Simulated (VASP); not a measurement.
# TiAu (P-6m2) in VASP: a series of runs, part 2 of 2

VASP 6.6.1. Earlier steps stand in the parts before.

## 3. Single point, r2SCAN, collinear spin

The input, POSCAR:

```
TiAu
1.0
    2.9864759274      0.0000000000      0.0000000000
   -1.4932379637      2.5863640209      0.0000000000
    0.0000000000      0.0000000000      4.5540180000
Ti Au
1 1
Direct
    0.0000000000      0.0000000000      0.0000000000
    0.3333333333      0.6666666667      0.5000000000
```

The input, INCAR.step1:

```
PREC = Accurate
ENCUT = 550
ISMEAR = -1
SIGMA = 0.05
LREAL = False
LASPH = True
NELM = 200
ISPIN = 2
MAGMOM = 1.25 0
NUPDOWN = 1.25
LMAXMIX = 4
NBANDS = 22
GGA = PE
ALGO = Normal
EDIFF = 1E-5
LWAVE = True
LCHARG = False
GGA_COMPAT = False
```

The input, INCAR.step2:

```
PREC = Accurate
ENCUT = 550
EDIFF = 1E-6
ISMEAR = -1
SIGMA = 0.05
LREAL = False
LASPH = True
NELM = 200
ALGO = Normal
ISIF = 2
LWAVE = False
LCHARG = False
ISPIN = 2
MAGMOM = 1.25 0
LORBIT = 11
NUPDOWN = 1.25
LMAXMIX = 4
METAGGA = R2SCAN
LMIXTAU = True
NBANDS = 22
ISTART = 1
GGA_COMPAT = False
```

The input, KPOINTS:

```
regular mesh
0
Gamma
  13 13 7
```

Potentials or basis: VASP PAW PBE potentials, release 64 (Ti_sv, Au).

On the command line:

```bash
$ cat potpaw_PBE.64/Ti_sv/POTCAR potpaw_PBE.64/Au/POTCAR > POTCAR
$ cp INCAR.step1 INCAR
$ mpirun -np 1 vasp_std > vasp.out
$ cp INCAR.step2 INCAR
$ mpirun -np 1 vasp_std > vasp.out
```

OUTCAR:

```text
PREC = Accurate
   ENCUT = 550
   EDIFF = 1E-6
   ISMEAR = -1
   LREAL = False
   LASPH = True
   NELM = 200
   ISIF = 2
   ISPIN = 2
   LORBIT = 11
   NUPDOWN = 1.25
   METAGGA = R2SCAN
   ISTART = 1

 ion  position               nearest neighbor table
   1  0.000  0.000  0.000-   2 2.86   2 2.86   2 2.86   2 2.86   2 2.86   2 2.86
   2  0.333  0.667  0.500-   1 2.86   1 2.86   1 2.86   1 2.86   1 2.86   1 2.86

  LATTYP: Found a hexagonal cell.
 ALAT       =     2.9864759274
 C/A-ratio  =     1.5248801968

  Lattice vectors:

 A1 = (   2.9864759274,   0.0000000000,   0.0000000000)
 A2 = (  -1.4932379637,   2.5863640209,   0.0000000000)
 A3 = (   0.0000000000,   0.0000000000,   4.5540180000)

Analysis of symmetry for initial positions (statically):
=====================================================================
 Subroutine PRICEL returns:
 Original cell was already a primitive cell.

 Routine SETGRP: Setting up the symmetry group for a
 hexagonal supercell.

 Subroutine GETGRP returns: Found 12 space group operations
 (whereof 12 operations were pure point group operations)
 out of a pool of 24 trial point group operations.

The static configuration has the point symmetry D_3h.

Analysis of symmetry for dynamics (positions and initial velocities):
=====================================================================
 Subroutine PRICEL returns:
 Original cell was already a primitive cell.

 Routine SETGRP: Setting up the symmetry group for a
 hexagonal supercell.

 Subroutine GETGRP returns: Found 12 space group operations
 (whereof 12 operations were pure point group operations)
 out of a pool of 24 trial point group operations.

The dynamic configuration has the point symmetry D_3h.

Analysis of structural, dynamic, and magnetic symmetry:
=====================================================================
 Subroutine PRICEL returns:
 Original cell was already a primitive cell.

[... 139 lines left out ...]
  energy-cutoff  :      550.00
  volume of cell :       35.18
 maximum number of plane-waves:      1046
 NGX is ok and might be reduce to    24
   NGX = 11   NGY = 11   NGZ = 17

 number of electron      23.0000007 magnetization       1.2500001

 Free energy of the ion-electron system (eV)
  ---------------------------------------------------
  ext. energy  EPLUGINS =         0.00000000
  ---------------------------------------------------
  free energy    TOTEN  =       -63.90064417 eV

  energy without entropy =      -63.88744103  energy(sigma->0) =      -63.89404260

 E-fermi :   8.6782     XC(G=0): -12.8980

 val. band max:        8.9753719376   @ k =   0.4615  -0.0000   0.4286
 cond. band min:       8.6881630219   @ k =   0.3846   0.1538   0.0000
 fundamental gap:     -0.2872089157
 Fermi energy:         8.9854960557

 spin component 1

 k-point     1 :       0.0000    0.0000    0.0000
  band No.  band energies     occupation
      1     -51.1206      1.00000
      2     -26.3612      1.00000
      3     -26.0792      1.00000
      4     -26.0792      1.00000
      5      -0.2778      1.00000
      6       2.2886      1.00000
[... 589 lines left out ...]
     21      25.4156      0.00000
     22      26.8110      0.00000

 [... further k-points ...]

 spin component 2

 k-point     1 :       0.0000    0.0000    0.0000
  band No.  band energies     occupation
      1     -50.0797      1.00000
      2     -25.4827      1.00000
      3     -24.9638      1.00000
      4     -24.9638      1.00000
      5       0.0189      1.00000
      6       2.5451      1.00000
[... 589 lines left out ...]
     21      25.9401      0.00000
     22      27.1914      0.00000

 [... further k-points ...]
[... 5 lines left out ...]
  --------------------------------------------------------------------------------------
  -------------------------------------------------------------------------------------
  Total       -0.1512183     -0.1512183     -0.8231060      0.0000000      0.0000000      0.0000000
  in kB       -6.8876576     -6.8876576    -37.4906460      0.0000000      0.0000000      0.0000000
  external PRESSURE =     -17.0886537 kB  Pullay stress =       0.0000000 kB

 VOLUME and BASIS-vectors are now :
 -----------------------------------------------------------------------------
  energy-cutoff  :      550.00
  volume of cell :       35.18
      direct lattice vectors                 reciprocal lattice vectors
     2.986475927  0.000000000  0.000000000     0.334842813  0.193321588  0.000000000
    -1.493237964  2.586364021  0.000000000     0.000000000  0.386643176  0.000000000
     0.000000000  0.000000000  4.554018000     0.000000000  0.000000000  0.219586308

 POSITION                                       TOTAL-FORCE (eV/Angst)
 -----------------------------------------------------------------------------------
      0.00000      0.00000      0.00000         0.000000     -0.000000      0.000000
     -0.00000      1.72424      2.27701        -0.000000      0.000000      0.000000
 -----------------------------------------------------------------------------------
    total drift:                                0.000000     -0.000000     -0.000000

  FREE ENERGIE OF THE ION-ELECTRON SYSTEM (eV)
  ---------------------------------------------------
  free  energy   TOTEN  =       -63.9006441670 eV

  energy  without entropy=      -63.8874410253  energy(sigma->0) =      -63.89404260

 total charge

# of ion       s       p       d       tot
------------------------------------------
    1        2.202   6.118   1.806  10.126
    2        0.679   0.430   8.641   9.750
--------------------------------------------------
tot          2.881   6.548  10.447  19.876

 magnetization (x)

# of ion       s       p       d       tot
------------------------------------------
    1        0.017   0.047   0.802   0.867
    2       -0.010   0.027   0.011   0.029
--------------------------------------------------
tot          0.007   0.075   0.814   0.895
```

OSZICAR.step1:

```text
N       E                     dE             d eps       ncg     rms          rms(c)
DAV:   1     0.204779952576E+03    0.20478E+03   -0.11517E+04  7392   0.119E+03
DAV:   2    -0.184770416839E+01   -0.20663E+03   -0.19701E+03  7572   0.332E+02
DAV:   3    -0.124342287327E+02   -0.10587E+02   -0.10436E+02  9534   0.745E+01
DAV:   4    -0.127118078422E+02   -0.27758E+00   -0.27708E+00  8210   0.110E+01
DAV:   5    -0.127186570297E+02   -0.68492E-02   -0.68489E-02  8660   0.169E+00    0.112E+01
DAV:   6    -0.113844447188E+02    0.13342E+01   -0.33547E+00  8370   0.163E+01    0.507E+00
DAV:   7    -0.113428728935E+02    0.41572E-01   -0.38117E-01  9150   0.448E+00    0.272E+00
DAV:   8    -0.113433869297E+02   -0.51404E-03   -0.12781E-01  8318   0.265E+00    0.197E+00
DAV:   9    -0.113383797809E+02    0.50071E-02   -0.29467E-02  7968   0.116E+00    0.479E-01
DAV:  10    -0.113390589657E+02   -0.67918E-03   -0.47091E-03  8164   0.581E-01    0.908E-02
DAV:  11    -0.113391033973E+02   -0.44432E-04   -0.37631E-04  9064   0.150E-01    0.519E-02
DAV:  12    -0.113391165321E+02   -0.13135E-04   -0.52231E-05  8136   0.475E-02    0.278E-02
DAV:  13    -0.113391222797E+02   -0.57476E-05   -0.16185E-05  6766   0.279E-02
   1 F= -.11339122E+02 E0= -.11331749E+02  d E =-.147461E-01  mag=     1.2500
```

Wall time 9.1 min (1 thread of Oxide Virtual Turin-like, shared host); peak memory 0.22 GiB.

Results:

```yaml
Free_energy: -63.9006 eV
Pressure: -1.7 GPa
Net_moment: 1.25 μB per cell
Site_moments: Ti +0.87; Au +0.03 μB
Valence_electrons_inside_the_program's_atomic_spheres: Ti 10.13; Au 9.75
```

Caveat: the PAW data sets were made with another functional, which shifts forces and pressure a little; spin-orbit coupling is left out, which moves the levels of the heavy elements; the total moment is fixed, so each spin has its own Fermi level and the state may be an excited one.
